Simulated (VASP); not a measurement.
# Ca2Si (Fm-3m) in VASP: a series of runs

Ca2Si is run at these levels: LDA; tasks: single point, relaxation of cell and atoms.

All numbers are computed with VASP 6.6.1; they aren't measurements. Logs are shortened: lines on timing, memory, paths and dates and some standing lists are left out, and cuts for length are marked.

### Step 1. The cell of the first run

The structure is cubic, space group Fm-3m (No. 225). Conventional cell: a = 7.004 Å, b = 7.004 Å, c = 7.004 Å, α = 90.00°, β = 90.00°, γ = 90.00°. Ca (site symmetry -43m) has 4 Si at 3.03 Å and 6 Ca at 3.50 Å within 4.0 Å. Within 4.0 Å of Si (site symmetry m-3m) lie 8 Ca at 3.03 Å.

### Step 2. Single point, LDA

File INCAR:

```
PREC = Accurate
ENCUT = 520
EDIFF = 1E-6
ISMEAR = -1
SIGMA = 0.02
LREAL = False
LASPH = True
NELM = 100
ALGO = Normal
ISIF = 2
LWAVE = False
LCHARG = False
NBANDS = 19
```

File KPOINTS:

```
Automatic mesh
0
Gamma
  6 6 6
```

File POSCAR:

```
Ca2Si
1.0
    0.0000000000      3.5018073652      3.5018073652
    3.5018073652      0.0000000000      3.5018073652
    3.5018073652      3.5018073652      0.0000000000
Ca Si
2 1
Direct
    0.7500000000      0.7500000000      0.7500000000
    0.2500000000      0.2500000000      0.2500000000
    0.0000000000      0.0000000000      0.0000000000
```

Potentials or basis: VASP PAW LDA potentials, release 64 (Ca_sv, Si).

On the command line:

```console
$ cat potpaw_LDA.64/Ca_sv/POTCAR potpaw_LDA.64/Si/POTCAR > POTCAR
$ mpirun -np 1 vasp_std > vasp.out
```

OUTCAR:

```text
PREC = Accurate
   ENCUT = 520
   EDIFF = 1E-6
   ISMEAR = -1
   LREAL = False
   LASPH = True
   NELM = 100
   ISIF = 2

 ion  position               nearest neighbor table
   1  0.750  0.750  0.750-   3 3.03   3 3.03   3 3.03   3 3.03
   2  0.250  0.250  0.250-   3 3.03   3 3.03   3 3.03   3 3.03
   3  0.000  0.000  0.000-   1 3.03   2 3.03   1 3.03   1 3.03   1 3.03   2 3.03   2 3.03   2 3.03

  LATTYP: Found a face centered cubic cell.
 ALAT       =     7.0036147304

  Lattice vectors:

 A1 = (   0.0000000000,   3.5018073652,   3.5018073652)
 A2 = (   3.5018073652,   0.0000000000,   3.5018073652)
 A3 = (   3.5018073652,   3.5018073652,   0.0000000000)

Analysis of symmetry for initial positions (statically):
=====================================================================
 Subroutine PRICEL returns:
 Original cell was already a primitive cell.

 Routine SETGRP: Setting up the symmetry group for a
 face centered cubic supercell.

 Subroutine GETGRP returns: Found 48 space group operations
 (whereof 48 operations were pure point group operations)
 out of a pool of 48 trial point group operations.

The static configuration has the point symmetry O_h .

Analysis of symmetry for dynamics (positions and initial velocities):
=====================================================================
 Subroutine PRICEL returns:
 Original cell was already a primitive cell.

 Routine SETGRP: Setting up the symmetry group for a
 face centered cubic supercell.

 Subroutine GETGRP returns: Found 48 space group operations
 (whereof 48 operations were pure point group operations)
 out of a pool of 48 trial point group operations.

The dynamic configuration has the point symmetry O_h .

 Subroutine INISYM returns: Found 48 space group operations
 (whereof 48 operations are pure point group operations),
 and found     1 'primitive' translations

----------------------------------------------------------------------------------------

                                     Primitive cell

  volume of cell :      85.8829

  direct lattice vectors                    reciprocal lattice vectors
     0.000000000  3.501807365  3.501807365    -0.142783411  0.142783411  0.142783411
     3.501807365  0.000000000  3.501807365     0.142783411 -0.142783411  0.142783411
     3.501807365  3.501807365  0.000000000     0.142783411  0.142783411 -0.142783411

  length of vectors
     4.952303469  4.952303469  4.952303469     0.247308122  0.247308122  0.247308122

  position of ions in fractional coordinates (direct lattice)
     0.750000000  0.750000000  0.750000000
     0.250000000  0.250000000  0.250000000
     0.000000000  0.000000000  0.000000000

  ion indices of the primitive-cell ions
   primitive index   ion index
                 1           1
                 2           2
                 3           3

----------------------------------------------------------------------------------------

 KPOINTS: Automatic mesh

Automatic generation of k-mesh.
 Grid dimensions read from file:
 generate k-points for:    6    6    6

 Generating k-lattice:

  Cartesian coordinates                     Fractional coordinates (reciprocal lattice)
    -0.023797235  0.023797235  0.023797235     0.166666667  0.000000000  0.000000000
     0.023797235 -0.023797235  0.023797235     0.000000000  0.166666667  0.000000000
     0.023797235  0.023797235 -0.023797235     0.000000000  0.000000000  0.166666667

  Length of vectors
     0.041218020  0.041218020  0.041218020

  Shift w.r.t. Gamma in fractional coordinates (k-lattice)
     0.000000000  0.000000000  0.000000000

 Subroutine IBZKPT returns following result:
 ===========================================

 Found     16 irreducible k-points:

 Following reciprocal coordinates:
            Coordinates               Weight
  0.000000  0.000000  0.000000      1.000000
  0.166667  0.000000  0.000000      8.000000
  0.333333  0.000000  0.000000      8.000000
  0.500000  0.000000  0.000000      4.000000
  0.166667  0.166667  0.000000      6.000000
  0.333333  0.166667  0.000000     24.000000
[... 8 lines left out ...]
 -0.333333  0.333333  0.166667     24.000000
 -0.333333  0.500000  0.166667     12.000000
   k-points           NKPTS =     16   k-points in BZ     NKDIM =     16   number of bands    NBANDS=     19
   number of dos      NEDOS =    301   number of ions     NIONS =      3
   total plane-waves  NPLWV =  64000
   dimension x,y,z NGX =    40 NGY =   40 NGZ =   40
   dimension x,y,z NGXF=    80 NGYF=   80 NGZF=   80
   ions per type =               2   1
   NGX,Y,Z   is equivalent  to a cutoff of  13.43, 13.43, 13.43 a.u.
   NGXF,Y,Z  is equivalent  to a cutoff of  26.86, 26.86, 26.86 a.u.
 SYSTEM =  unknown system
   PREC   = accura    normal or accurate (medium, high low for compatibility)
   ISTART =      0    job   : 0-new  1-cont  2-samecut
   ICHARG =      2    charge: 1-file 2-atom 10-const
   ISPIN  =      1    spin polarized calculation?
   LNONCOLLINEAR =      F non collinear calculations
   LSORBIT =      F    spin-orbit coupling
   LASPH  =      T    aspherical Exc in radial PAW
   ENCUT  =  520.0 eV  38.22 Ry    6.18 a.u.   9.21  9.21  9.21*2*pi/ulx,y,z
   NELM   =    100;   NELMIN=  2; NELMDL= -5     # of ELM steps
   EDIFF  = 0.1E-05   stopping-criterion for ELM
   LREAL  =      F    real-space projection
   EDIFFG = 0.1E-04   stopping-criterion for IOM
   NSW    =      0    number of steps for IOM
   IBRION =     -1    ionic relax: 0-MD 1-quasi-New 2-CG
   NFREE  =      0    steps in history (QN), initial steepest desc. (CG)
   ISIF   =      2    stress and relaxation
   ISYM   =      2    0-nonsym 1-usesym 2-fastsym
   POTIM  = 0.5000    time-step for ionic-motion
   TEBEG  =    0.0;   TEEND  =   0.0 temperature during run
   PSTRESS=    0.0 pullay stress
   NELECT =      24.0000    total number of electrons
   NUPDOWN=      -1.0000    fix difference up-down
   EMIN   =  10.00;   EMAX   =-10.00  energy-range for DOS
   EFERMI =   0.00;   METHOD = LEGACY
   ISMEAR =    -1;   SIGMA  =   0.02  broadening in eV -4-tet -1-fermi 0-gaus
   EFERMI_NEDOS =   21; number of points for ismear=-14 and -15
   IALGO  =     38    algorithm
   IMIX   =      4    mixing-type and parameters
     AMIX     =   0.40;   BMIX     =  1.00
     AMIX_MAG =   1.60;   BMIX_MAG =  1.00
  volume/ion in A,a.u.               =      28.63       193.19
  Fermi-wavevector in a.u.,A,eV,Ry     =   1.070310  2.022593 15.586343  1.145564
  Thomas-Fermi vector in A             =   2.206016
   LORBIT       =      0    0 simple, 1 ext, 2 COOP (PROOUT), +10 PAW based schemes
   GGA     = CA    functional components
   LHFCALC =     F    Hartree Fock is set to
   AEXX    =    0.0000 exact exchange contribution
   IVDW    =     0    specifies the selected vdW correction
   LEPSILON=     F    determine dielectric tensor
   LRPA    =     F    only Hartree local field effects (RPA)
 non-spin polarized calculation
  energy-cutoff  :      520.00
  volume of cell :       85.88
 maximum number of plane-waves:      2332
 NGX is ok and might be reduce to    40
   NGX = 19   NGY = 19   NGZ = 19

 number of electron      24.0000002 magnetization

 Free energy of the ion-electron system (eV)
  ---------------------------------------------------
  ext. energy  EPLUGINS =         0.00000000
  ---------------------------------------------------
  free energy    TOTEN  =       -11.83453491 eV

  energy without entropy =      -11.83453367  energy(sigma->0) =      -11.83453429

 E-fermi :   2.7227     XC(G=0):  -8.8929

 val. band max:        2.5136291619   @ k =   0.5000   0.5000   0.0000
 cond. band min:       2.9071184216   @ k =   0.5000   0.5000   0.0000
 fundamental gap:      0.3934892597
 Fermi energy:         2.7226647001

 k-point     1 :       0.0000    0.0000    0.0000
  band No.  band energies     occupation
      1     -37.4945      2.00000
      2     -37.4315      2.00000
      3     -18.8877      2.00000
      4     -18.8877      2.00000
      5     -18.8877      2.00000
      6     -18.7078      2.00000
[... 11 lines left out ...]
     18       7.4977      0.00000
     19       8.3563      0.00000

 k-point     2 :       0.1667    0.0000    0.0000
  band No.  band energies     occupation
      1     -37.4902      2.00000
      2     -37.4356      2.00000
      3     -18.8795      2.00000
      4     -18.8766      2.00000
      5     -18.8766      2.00000
      6     -18.7246      2.00000
[... 11 lines left out ...]
     18       7.0150      0.00000
     19       7.4776      0.00000

 k-point     3 :       0.3333    0.0000    0.0000
  band No.  band energies     occupation
      1     -37.4784      2.00000
      2     -37.4469      2.00000
      3     -18.8547      2.00000
      4     -18.8456      2.00000
      5     -18.8456      2.00000
      6     -18.7663      2.00000
[... 11 lines left out ...]
     18       6.3990      0.00000
     19       6.8693      0.00000

 k-point     4 :       0.5000    0.0000    0.0000
  band No.  band energies     occupation
      1     -37.4625      2.00000
      2     -37.4625      2.00000
      3     -18.8196      2.00000
      4     -18.8099      2.00000
      5     -18.8032      2.00000
      6     -18.8032      2.00000
[... 11 lines left out ...]
     18       6.2160      0.00000
     19       6.3222      0.00000

 k-point     5 :       0.1667    0.1667    0.0000
  band No.  band energies     occupation
      1     -37.4891      2.00000
      2     -37.4366      2.00000
      3     -18.8964      2.00000
      4     -18.8964      2.00000
      5     -18.8325      2.00000
      6     -18.7728      2.00000
[... 11 lines left out ...]
     18       6.8706      0.00000
     19       7.9334      0.00000
[... 158 lines left out ...]
      2     -37.4518      2.00000
      3     -18.9627      2.00000
      4     -18.9220      2.00000
      5     -18.9220      2.00000
      6     -18.6846      2.00000
[... 11 lines left out ...]
     18       6.5865      0.00000
     19       6.5865      0.00000

 k-point    14 :       0.5000    0.3333    0.1667
  band No.  band energies     occupation
      1     -37.4730      2.00000
      2     -37.4520      2.00000
      3     -18.9237      2.00000
      4     -18.8910      2.00000
      5     -18.8560      2.00000
      6     -18.7519      2.00000
[... 11 lines left out ...]
     18       6.6302      0.00000
     19       6.8746      0.00000

 k-point    15 :      -0.3333    0.3333    0.1667
  band No.  band energies     occupation
      1     -37.4624      2.00000
      2     -37.4624      2.00000
      3     -18.9280      2.00000
      4     -18.9200      2.00000
      5     -18.8050      2.00000
      6     -18.8049      2.00000
[... 11 lines left out ...]
     18       6.4411      0.00000
     19       6.8872      0.00000

 k-point    16 :      -0.3333    0.5000    0.1667
  band No.  band energies     occupation
      1     -37.4675      2.00000
      2     -37.4571      2.00000
      3     -18.9533      2.00000
      4     -18.9316      2.00000
      5     -18.8638      2.00000
      6     -18.7450      2.00000
[... 11 lines left out ...]
     18       6.4055      0.00000
     19       6.8300      0.00000

------------------------ aborting loop because EDIFF is reached ----------------------------------------

  FORCE on cell =-STRESS in cart. coord.  units (eV):
  Direction    XX          YY          ZZ          XY          YZ          ZX
  --------------------------------------------------------------------------------------
  -------------------------------------------------------------------------------------
  Total        0.0517195      0.0517195      0.0517195      0.0000000      0.0000000     -0.0000000
  in kB        0.9648455      0.9648455      0.9648455      0.0000000      0.0000000     -0.0000000
  external PRESSURE =       0.9648455 kB  Pullay stress =       0.0000000 kB

 VOLUME and BASIS-vectors are now :
 -----------------------------------------------------------------------------
  energy-cutoff  :      520.00
  volume of cell :       85.88
      direct lattice vectors                 reciprocal lattice vectors
     0.000000000  3.501807365  3.501807365    -0.142783411  0.142783411  0.142783411
     3.501807365  0.000000000  3.501807365     0.142783411 -0.142783411  0.142783411
     3.501807365  3.501807365  0.000000000     0.142783411  0.142783411 -0.142783411

 POSITION                                       TOTAL-FORCE (eV/Angst)
 -----------------------------------------------------------------------------------
      5.25271      5.25271      5.25271         0.000000      0.000000     -0.000000
      1.75090      1.75090      1.75090        -0.000000     -0.000000      0.000000
      0.00000      0.00000      0.00000        -0.000000      0.000000      0.000000
 -----------------------------------------------------------------------------------
    total drift:                                0.000000     -0.000000      0.000000

  FREE ENERGIE OF THE ION-ELECTRON SYSTEM (eV)
  ---------------------------------------------------
  free  energy   TOTEN  =       -11.8345349079 eV

  energy  without entropy=      -11.8345336673  energy(sigma->0) =      -11.83453429
```

It took 28 s on 1 thread of Intel Xeon Platinum 8259CL at 2.50GHz (Skylake/Cascade Lake), shared host; peak memory 0.2 GiB.

What came out:

```
Free energy            : -11.8345 eV
Pressure               : 0.1 GPa
Band gap on the k mesh : 0.39 eV
```

A k mesh can miss the band edges.

(Continued in part 2 of 2.)
